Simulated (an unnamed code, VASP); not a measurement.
# ZnS in two plane-wave programs

Wanted: the spread between two codes on one cell, functional and k mesh. The cell is taken from a series of runs on this material, whose earlier steps may have relaxed, scaled, displaced or heated it; both programs get it as it stands.

Method: plane waves, with VASP 6.6.1 beside it; LDA, in the unnamed code.

**1. Set-up**

Symmetry: F-43m, No. 216, cubic system. Conventional cell: a = 5.384 Å, b = 5.384 Å, c = 5.384 Å, α = 90.00°, β = 90.00°, γ = 90.00°. Nearest to Zn lie 4 S at 2.33 Å. S has 4 Zn at 2.33 Å nearest. Farther neighbours and most contacts between anions are not listed.

**2. VASP: zone-centre phonons, LDA**

Second derivatives magnify differences that forces hide, and they need a tight electronic threshold.

Lines of VASP's logs that name or quote its potential files are left out.

The input, INCAR:

```
SYSTEM = ZnS
PREC = Accurate
ENCUT = 500
EDIFF = 1E-08
NELM = 120
ISMEAR = 0
SIGMA = 0.01
LREAL = .FALSE.
ALGO = Normal
GGA = PW92
NBANDS = 15
LORBIT = 11
LWAVE = .FALSE.
LCHARG = .FALSE.
ISIF = 2
IBRION = 8
LEPSILON = .TRUE.
LASPH = .TRUE.
GGA_COMPAT = .FALSE.
EFERMI = MIDGAP
KPAR = 2
```

The input, POSCAR:

```
ZnS
1.0
    0.0000000000      2.6917810636      2.6917810636
    2.6917810636      0.0000000000      2.6917810636
    2.6917810636      2.6917810636      0.0000000000
Zn S
1 1
Direct
    0.2500000000      0.2500000000      0.2500000000
    0.0000000000      0.0000000000      0.0000000000
```

The input, KPOINTS:

```
Automatic mesh
0
Gamma
12 12 12
0 0 0
```

The projector-augmented-wave data sets are Zn and S (LDA family, release 64).

The run is started by

```
$ mpirun -np 2 vasp_std
```

Numbers of over 12 decimals in the logs are rounded to 6 here.

Log:

```text
[banner, memory and clock lines left out]
running    2 mpi-ranks, on    1 nodes
 distrk:  each k-point on    1 cores,    2 groups
 distr:  one band on    1 cores,    1 groups

 POSCAR found type information on POSCAR ZnS
 POSCAR found :  2 types and       2 ions
|                                                                             |
|               ----> ADVICE to this user running VASP <----                  |
|                                                                             |
|     You enforced a specific xc type in the INCAR file but a different       |
|     [... a line on the potential file left out ...]
|     I HOPE YOU KNOW WHAT YOU ARE DOING!                                     |
|                                                                             |

 LDA part: xc-table for (Slater(with rela. corr.)+PW92), standard interpolation
 POSCAR, INCAR and KPOINTS ok, starting setup
 FFT: planning ... GRIDC
 FFT: planning ... GRID_SOFT
 FFT: planning ... GRID
 WAVECAR not read
 entering main loop
       N       E                     dE             d eps       ncg     rms          rms(c)
DAV:   1     0.785733456794E+02    0.78573E+02   -0.84406E+03  2168   0.139E+03
DAV:   2    -0.335549227269E+01   -0.81929E+02   -0.77314E+02  2384   0.262E+02
DAV:   3    -0.856098967627E+01   -0.52055E+01   -0.51754E+01  2748   0.635E+01
DAV:   4    -0.861404576857E+01   -0.53056E-01   -0.53041E-01  2594   0.661E+00
DAV:   5    -0.861465913372E+01   -0.61337E-03   -0.61335E-03  2797   0.686E-01    0.696E+00
DAV:   6    -0.821880534554E+01    0.39585E+00   -0.78804E-01  3215   0.326E+01    0.539E+00
DAV:   7    -0.819176742802E+01    0.27038E-01   -0.23424E-01  2664   0.501E+00    0.260E+00
DAV:   8    -0.818581947355E+01    0.59480E-02   -0.50041E-03  3149   0.106E+00    0.592E-01
DAV:   9    -0.818531330232E+01    0.50617E-03   -0.10253E-03  2552   0.255E-01    0.852E-02
DAV:  10    -0.818532825877E+01   -0.14956E-04   -0.63544E-05  2685   0.625E-02    0.157E-02
DAV:  11    -0.818532681953E+01    0.14392E-05   -0.35928E-06  3381   0.297E-02    0.407E-03
DAV:  12    -0.818532692374E+01   -0.10420E-06   -0.79657E-07  2608   0.724E-03    0.183E-03
DAV:  13    -0.818532689929E+01    0.24442E-07   -0.70018E-08  3333   0.442E-03    0.553E-04
DAV:  14    -0.818532689991E+01   -0.61527E-09   -0.67407E-09  1543   0.693E-04
   1 F= -.81853269E+01 E0= -.81853269E+01  d E =0.000000E+00
 Linear response reoptimize wavefunctions to high precision
DAV:   1    -0.818532689969E+01    0.21919E-09   -0.13498E-09  1920   0.793E-04
DAV:   2    -0.818532689976E+01   -0.71850E-10   -0.53910E-10  1367   0.175E-04
 Linear response G [H, r] |phi>, progress :
  Direction:   1
       N       E                     dE             d eps       ncg     rms
RMM:   1    -0.499907194112E+02   -0.49991E+02    0.12227E+02  3673   0.703E+01
RMM:   2    -0.505750191119E+02   -0.58430E+00   -0.97811E+00  3724   0.253E+01
RMM:   3    -0.507615939015E+02   -0.18657E+00   -0.66648E-01  4057   0.615E+00
RMM:   4    -0.507685864342E+02   -0.69925E-02   -0.19200E-02  4137   0.125E+00
RMM:   5    -0.507694634757E+02   -0.87704E-03   -0.29232E-03  4244   0.295E-01
RMM:   6    -0.507693801333E+02    0.83342E-04    0.96962E-05  4241   0.794E-02
RMM:   7    -0.507694133698E+02   -0.33236E-04   -0.71255E-05  4317   0.237E-02
RMM:   8    -0.507694046358E+02    0.87339E-05    0.38230E-05  4311   0.812E-03
RMM:   9    -0.507694071881E+02   -0.25523E-05   -0.79835E-07  4037   0.294E-03
RMM:  10    -0.507694064788E+02    0.70935E-06    0.18735E-05  3301   0.142E-03
RMM:  11    -0.507694099248E+02   -0.34460E-05   -0.16057E-05  2898   0.812E-04
RMM:  12    -0.507694089614E+02    0.96335E-06   -0.27831E-05  2533   0.619E-04
RMM:  13    -0.507694093905E+02   -0.42913E-06    0.71401E-06  2326   0.538E-04
RMM:  14    -0.507694088661E+02    0.52443E-06   -0.45607E-05  2153   0.536E-04
RMM:  15    -0.507694084683E+02    0.39778E-06   -0.16768E-05  2016   0.521E-04
RMM:  16    -0.507694077731E+02    0.69523E-06   -0.19657E-05  1894   0.535E-04
 Linear response G [H, r] |phi>, progress :
  Direction:   2
       N       E                     dE             d eps       ncg     rms
RMM:   1    -0.515008540243E+02   -0.51501E+02    0.89315E+01  3678   0.686E+01
RMM:   2    -0.523134506528E+02   -0.81260E+00   -0.84894E+00  3684   0.239E+01
RMM:   3    -0.524561304186E+02   -0.14268E+00   -0.54461E-01  4021   0.556E+00
RMM:   4    -0.524615539216E+02   -0.54235E-02   -0.14964E-02  4166   0.114E+00
RMM:   5    -0.524624350320E+02   -0.88111E-03   -0.29718E-03  4211   0.277E-01
RMM:   6    -0.524623302659E+02    0.10477E-03    0.77754E-05  4239   0.751E-02
RMM:   7    -0.524623646226E+02   -0.34357E-04   -0.12669E-04  4270   0.225E-02
RMM:   8    -0.524623543992E+02    0.10223E-04   -0.51775E-07  4316   0.793E-03
[...]
RMM:   1    -0.662431246596E+00   -0.66243E+00   -0.26471E+00  2938   0.393E+00
RMM:   2    -0.697432640344E+00   -0.35001E-01   -0.15159E-02  3855   0.851E-01
RMM:   3    -0.697772064045E+00   -0.33942E-03   -0.53937E-04  3933   0.154E-01
RMM:   4    -0.697781227419E+00   -0.91634E-05   -0.46644E-05  3968   0.321E-02
RMM:   5    -0.697781650757E+00   -0.42334E-06   -0.59961E-06  4007   0.882E-03
RMM:   6    -0.697781723365E+00   -0.72608E-07   -0.13147E-06  3999   0.288E-03
[...]
RMM:   6    -0.585935717503E+00   -0.90846E-03   -0.13324E-04 15001   0.661E-02    0.245E-02
RMM:   7    -0.586188333872E+00   -0.25262E-03   -0.13685E-05 15158   0.198E-02    0.137E-03
RMM:   8    -0.586201627954E+00   -0.13294E-04   -0.94345E-07 15760   0.415E-03    0.960E-04
RMM:   9    -0.586199051050E+00    0.25769E-05   -0.91363E-08 15910   0.136E-03    0.381E-04
RMM:  10    -0.586203678837E+00   -0.46278E-05   -0.71149E-08 14739   0.390E-04    0.172E-04
RMM:  11    -0.586202701785E+00    0.97705E-06    0.38833E-09 13917   0.175E-04    0.178E-05
RMM:  12    -0.586202693409E+00    0.83754E-08   -0.39623E-08  8356   0.628E-05    0.278E-06
 change of polarisation eV/A/(eV/A) component  1 :     1.112     0.222     0.135
 dielectric tensor                  component  1 :     6.159     1.028     0.625
 Linear response to external field, progress :
  Direction:   2
       N       E                     dE             d eps       ncg     rms          rms(c)
RMM:   1    -0.576288158089E+00   -0.57629E+00   -0.22690E+00 11233   0.376E+00
RMM:   2    -0.608806076158E+00   -0.32518E-01   -0.14911E-02 15170   0.826E-01    0.145E+00
RMM:   3    -0.571675450122E+00    0.37131E-01   -0.26054E-02 14690   0.861E-01    0.757E-01
RMM:   4    -0.577937434123E+00   -0.62620E-02   -0.18608E-02 14965   0.724E-01    0.183E-01
RMM:   5    -0.585026400694E+00   -0.70890E-02   -0.92940E-04 15135   0.190E-01    0.390E-02
RMM:   6    -0.585934343332E+00   -0.90794E-03   -0.11962E-04 15002   0.662E-02    0.245E-02
RMM:   7    -0.586188460528E+00   -0.25412E-03   -0.96100E-06 15161   0.198E-02    0.139E-03
RMM:   8    -0.586202172139E+00   -0.13712E-04   -0.65251E-07 15766   0.416E-03    0.967E-04
RMM:   9    -0.586199738668E+00    0.24335E-05   -0.54628E-08 15924   0.135E-03    0.378E-04
RMM:  10    -0.586204283787E+00   -0.45451E-05   -0.54525E-08 14725   0.388E-04    0.173E-04
RMM:  11    -0.586203297726E+00    0.98606E-06   -0.72216E-09 13970   0.176E-04    0.177E-05
RMM:  12    -0.586203301798E+00   -0.40719E-08   -0.32396E-09  8288   0.623E-05    0.278E-06
 change of polarisation eV/A/(eV/A) component  2 :     0.184     1.112     0.120
 dielectric tensor                  component  2 :     0.855     6.159     0.557
 Linear response to external field, progress :
  Direction:   3
       N       E                     dE             d eps       ncg     rms          rms(c)
RMM:   1    -0.576294259726E+00   -0.57629E+00   -0.22690E+00 11231   0.376E+00
RMM:   2    -0.608797089984E+00   -0.32503E-01   -0.14873E-02 15165   0.826E-01    0.145E+00
RMM:   3    -0.571673719972E+00    0.37123E-01   -0.26057E-02 14691   0.861E-01    0.757E-01
RMM:   4    -0.577937748569E+00   -0.62640E-02   -0.18624E-02 14970   0.724E-01    0.183E-01
RMM:   5    -0.585027781898E+00   -0.70900E-02   -0.92856E-04 15131   0.190E-01    0.390E-02
RMM:   6    -0.585933569842E+00   -0.90579E-03   -0.12017E-04 15002   0.663E-02    0.245E-02
RMM:   7    -0.586188369663E+00   -0.25480E-03   -0.95494E-06 15171   0.199E-02    0.139E-03
RMM:   8    -0.586202107683E+00   -0.13738E-04   -0.65554E-07 15762   0.416E-03    0.968E-04
RMM:   9    -0.586199633074E+00    0.24746E-05   -0.54342E-08 15910   0.136E-03    0.379E-04
RMM:  10    -0.586204167149E+00   -0.45341E-05   -0.64273E-08 14715   0.388E-04    0.173E-04
RMM:  11    -0.586203215068E+00    0.95208E-06   -0.14629E-08 13954   0.175E-04    0.180E-05
RMM:  12    -0.586203211033E+00    0.40356E-08   -0.12389E-08  8363   0.626E-05    0.283E-06
 change of polarisation eV/A/(eV/A) component  3 :     0.153     0.204     1.112
 dielectric tensor                  component  3 :     0.708     0.944     6.159
 Linear response DOF=           2
 Linear response progress:
  Degree of freedom:   1/  2
       N       E                     dE             d eps       ncg     rms          rms(c)
RMM:   1    -0.212711022774E+00   -0.21271E+00   -0.62874E-03 11823   0.211E+00
RMM:   2    -0.210799741186E+00    0.19113E-02   -0.28381E-03 13470   0.434E-01    0.114E-01
RMM:   3    -0.210556824852E+00    0.24292E-03   -0.60966E-05 15884   0.631E-02    0.667E-02
RMM:   4    -0.210241553088E+00    0.31527E-03   -0.12228E-05 15638   0.244E-02    0.340E-03
RMM:   5    -0.210238139822E+00    0.34133E-05   -0.55959E-07 16500   0.428E-03    0.124E-03
RMM:   6    -0.210242522982E+00   -0.43832E-05    0.51329E-08 16339   0.141E-03    0.301E-04
RMM:   7    -0.210242950439E+00   -0.42746E-06   -0.10232E-08 16564   0.331E-04    0.111E-04
RMM:   8    -0.210242822495E+00    0.12794E-06   -0.25572E-10 15571   0.134E-04    0.244E-05
RMM:   9    -0.210242641395E+00    0.18110E-06   -0.23304E-09 16564   0.516E-05    0.760E-06
RMM:  10    -0.210242633922E+00    0.74724E-08   -0.57438E-10 16859   0.157E-05    0.141E-06
 first order change of Fermi-energy   0.31749E+00
 force on displaced ion       1 direction 1 :  -5.695  -0.000  -0.000
 Born effective charge ion    1 direction 1 :   1.977   0.000   0.000
 Linear response progress:
  Degree of freedom:   2/  2
       N       E                     dE             d eps       ncg     rms          rms(c)
RMM:   1    -0.105392002277E+00   -0.10539E+00    0.49951E-02 20966   0.223E+00
RMM:   2    -0.103222022829E+00    0.21700E-02   -0.46748E-03 13545   0.643E-01    0.164E-01
RMM:   3    -0.103576525381E+00   -0.35450E-03   -0.31628E-04 14588   0.142E-01    0.813E-02
RMM:   4    -0.103943130727E+00   -0.36661E-03   -0.55462E-05 14836   0.516E-02    0.157E-02
RMM:   5    -0.103957036246E+00   -0.13906E-04   -0.51532E-06 15455   0.126E-02    0.901E-03
RMM:   6    -0.103941986205E+00    0.15050E-04   -0.93019E-07 15138   0.371E-03    0.432E-03
RMM:   7    -0.103944470740E+00   -0.24845E-05   -0.73216E-08 15019   0.125E-03    0.562E-04
RMM:   8    -0.103944877824E+00   -0.40708E-06   -0.24427E-08 15945   0.280E-04    0.114E-04
RMM:   9    -0.103944364357E+00    0.51347E-06   -0.88895E-09 15692   0.910E-05    0.381E-05
RMM:  10    -0.103944534404E+00   -0.17005E-06   -0.14545E-08 15546   0.369E-05    0.492E-06
RMM:  11    -0.103944552843E+00   -0.18440E-07   -0.13577E-08 15651   0.161E-05    0.606E-06
RMM:  12    -0.103944539293E+00    0.13550E-07   -0.12331E-08 13188   0.597E-06    0.249E-07
RMM:  13    -0.103944541787E+00   -0.24947E-08   -0.14515E-08  9269   0.321E-06    0.247E-07
 first order change of Fermi-energy  -0.31726E+00
 force on displaced ion       2 direction 1 :  -5.669  -0.000  -0.000
 Born effective charge ion    2 direction 1 :  -1.978   0.000   0.000
 Born effective charges drift removed
 Linear response finished
```

From OUTCAR (step 2):

```text
ion  position               nearest neighbor table
   1  0.250  0.250  0.250-   2 2.33   2 2.33   2 2.33   2 2.33
   2  0.000  0.000  0.000-   1 2.33   1 2.33   1 2.33   1 2.33

  LATTYP: Found a face centered cubic cell.
 ALAT       =     5.3835621272

 Subroutine GETGRP returns: Found 24 space group operations
 (whereof 24 operations were pure point group operations)

The static configuration has the point symmetry T_d .

 Found     72 irreducible k-points:

   k-points           NKPTS =     72   k-points in BZ     NKDIM =     72   number of bands    NBANDS=     15

   dimension x,y,z NGX =    28 NGY =   28 NGZ =   28
   dimension x,y,z NGXF=    56 NGYF=   56 NGZF=   56

   ENCUT  =  500.0 eV  36.75 Ry    6.06 a.u.   6.94  6.94  6.94*2*pi/ulx,y,z

   NELECT =      18.0000    total number of electrons

 k-points in reciprocal lattice and weights: Automatic mesh
   0.00000000  0.00000000  0.00000000       0.001
   0.08333333  0.00000000  0.00000000       0.005
   0.16666667  0.00000000  0.00000000       0.005
   0.25000000  0.00000000  0.00000000       0.005
   0.33333333  0.00000000  0.00000000       0.005
   0.41666667  0.00000000  0.00000000       0.005
   0.50000000  0.00000000  0.00000000       0.002
   0.08333333  0.08333333  0.00000000       0.003
   0.16666667  0.08333333  0.00000000       0.014
[...]
-0.33333333  0.50000000  0.16666667       0.007
  -0.25000000  0.50000000  0.25000000       0.003

 average (electrostatic) potential at core
       1 -37.3992       2 -89.1278

  Total       -0.8840174     -0.8840174     -0.8840174      0.0000000     -0.0000000     -0.0000000
  in kB      -36.3096613    -36.3096613    -36.3096613      0.0000000     -0.0000000     -0.0000000
  external PRESSURE =     -36.3096613 kB  Pullay stress =       0.0000000 kB

  energy-cutoff  :      500.00
  volume of cell :       39.01
      direct lattice vectors                 reciprocal lattice vectors
     0.000000000  2.691781064  2.691781064    -0.185750619  0.185750619  0.185750619
     2.691781064  0.000000000  2.691781064     0.185750619 -0.185750619  0.185750619
     2.691781064  2.691781064  0.000000000     0.185750619  0.185750619 -0.185750619

 POSITION                                       TOTAL-FORCE (eV/Angst)
 -----------------------------------------------------------------------------------
      1.34589      1.34589      1.34589         0.000000      0.000000      0.000000
      0.00000      0.00000      0.00000        -0.000000     -0.000000     -0.000000
 -----------------------------------------------------------------------------------
    total drift:                               -0.000001     -0.000001     -0.000000

 MACROSCOPIC STATIC DIELECTRIC TENSOR (including local field effects in DFT)
 ------------------------------------------------------
           6.158855    -0.000000    -0.000000
          -0.000000     6.158855    -0.000000
          -0.000000     0.000000     6.158855
 ------------------------------------------------------

 PIEZOELECTRIC TENSOR (including local field effects)  for field in x, y, z        (C/m^2)
          XX          YY          ZZ          XY          YZ          ZX
  --------------------------------------------------------------------------------
  x     0.00000     0.00000    -0.00000     0.00000     0.67897     0.00000
  y    -0.00000    -0.00000     0.00000     0.00000    -0.00000     0.67897
  z    -0.00000    -0.00000     0.00000     0.67897     0.00000     0.00000

 BORN EFFECTIVE CHARGES (including local field effects) (in |e|, cummulative output)
 ---------------------------------------------------------------------------------
 ion    1
    1     1.97754     0.00000     0.00000
    2     0.00000     1.97754     0.00000
    3     0.00000     0.00000     1.97754
 ion    2
    1    -1.97754     0.00000     0.00000
    2     0.00000    -1.97754     0.00000
    3     0.00000     0.00000    -1.97754

 Eigenvectors and eigenvalues of the dynamical matrix
 ----------------------------------------------------

   1 f  =    8.030610 THz    50.457810 2PiTHz  267.872312 cm-1    33.211919 meV
             X         Y         Z           dx          dy          dz
      1.345891  1.345891  1.345891     0.574499   -0.000000   -0.000000
      0.000000  0.000000  0.000000    -0.818505    0.000000    0.000000

   2 f  =    8.030610 THz    50.457810 2PiTHz  267.872312 cm-1    33.211919 meV
             X         Y         Z           dx          dy          dz
      1.345891  1.345891  1.345891    -0.000000   -0.574499   -0.000000
      0.000000  0.000000  0.000000     0.000000    0.818505    0.000000

   3 f  =    8.030610 THz    50.457810 2PiTHz  267.872312 cm-1    33.211919 meV
             X         Y         Z           dx          dy          dz
      1.345891  1.345891  1.345891     0.000000    0.000000   -0.574499
      0.000000  0.000000  0.000000     0.000000   -0.000000    0.818505

   4 f/i=    0.008702 THz     0.054674 2PiTHz    0.290257 cm-1     0.035987 meV
             X         Y         Z           dx          dy          dz
      1.345891  1.345891  1.345891     0.431321   -0.182455   -0.671285
      0.000000  0.000000  0.000000     0.302739   -0.128063   -0.471167

   5 f/i=    0.008702 THz     0.054674 2PiTHz    0.290257 cm-1     0.035987 meV
             X         Y         Z           dx          dy          dz
      1.345891  1.345891  1.345891     0.676980    0.291802    0.355669
      0.000000  0.000000  0.000000     0.475164    0.204812    0.249640

   6 f/i=    0.008702 THz     0.054674 2PiTHz    0.290257 cm-1     0.035987 meV
             X         Y         Z           dx          dy          dz
      1.345891  1.345891  1.345891     0.160034   -0.742639    0.304676
      0.000000  0.000000  0.000000     0.112326   -0.521249    0.213848

 MACROSCOPIC STATIC DIELECTRIC TENSOR IONIC CONTRIBUTION
 ------------------------------------------------------
           3.192863     0.000000     0.000000
           0.000000     3.192863     0.000000
           0.000000     0.000000     3.192863
 ------------------------------------------------------

 ELASTIC MODULI CONTR FROM IONIC RELAXATION (kBar)
 Direction    XX          YY          ZZ          XY          YZ          ZX
 --------------------------------------------------------------------------------
 XX          -0.0000     -0.0000      0.0000     -0.0000      0.0000      0.0000
 YY          -0.0000     -0.0000     -0.0000     -0.0000     -0.0000      0.0000
 ZZ           0.0000     -0.0000     -0.0000      0.0000     -0.0000      0.0000
 XY          -0.0000     -0.0000      0.0000   -161.3951      0.0000      0.0000
 YZ           0.0000     -0.0000     -0.0000      0.0000   -161.3951      0.0000
 ZX           0.0000      0.0000      0.0000      0.0000      0.0000   -161.3951
 --------------------------------------------------------------------------------

 PIEZOELECTRIC TENSOR IONIC CONTR  for field in x, y, z        (C/m^2)
          XX          YY          ZZ          XY          YZ          ZX
  --------------------------------------------------------------------------------
  x     0.00000    -0.00000    -0.00000     0.00000    -0.67547     0.00000
  y     0.00000     0.00000     0.00000     0.00000     0.00000    -0.67547
  z    -0.00000    -0.00000     0.00000    -0.67547     0.00000     0.00000
```

(Continued in part 2 of 2.)

[Lines on the potential files, build, host, timing and source positions are cut from VASP's logs without a mark.]

[Logs are printed without paths, hosts, clocks, repeated set-up lines and the standing remarks that a program may print on its own settings, such as how far it seeks lower states.]

[Hosts, paths, dates, database ids (printed as entryN), source tags and the programs' standing remarks are cut or masked in the printed files.]

[VASP runs that did not converge can be left out without a line of their own.]
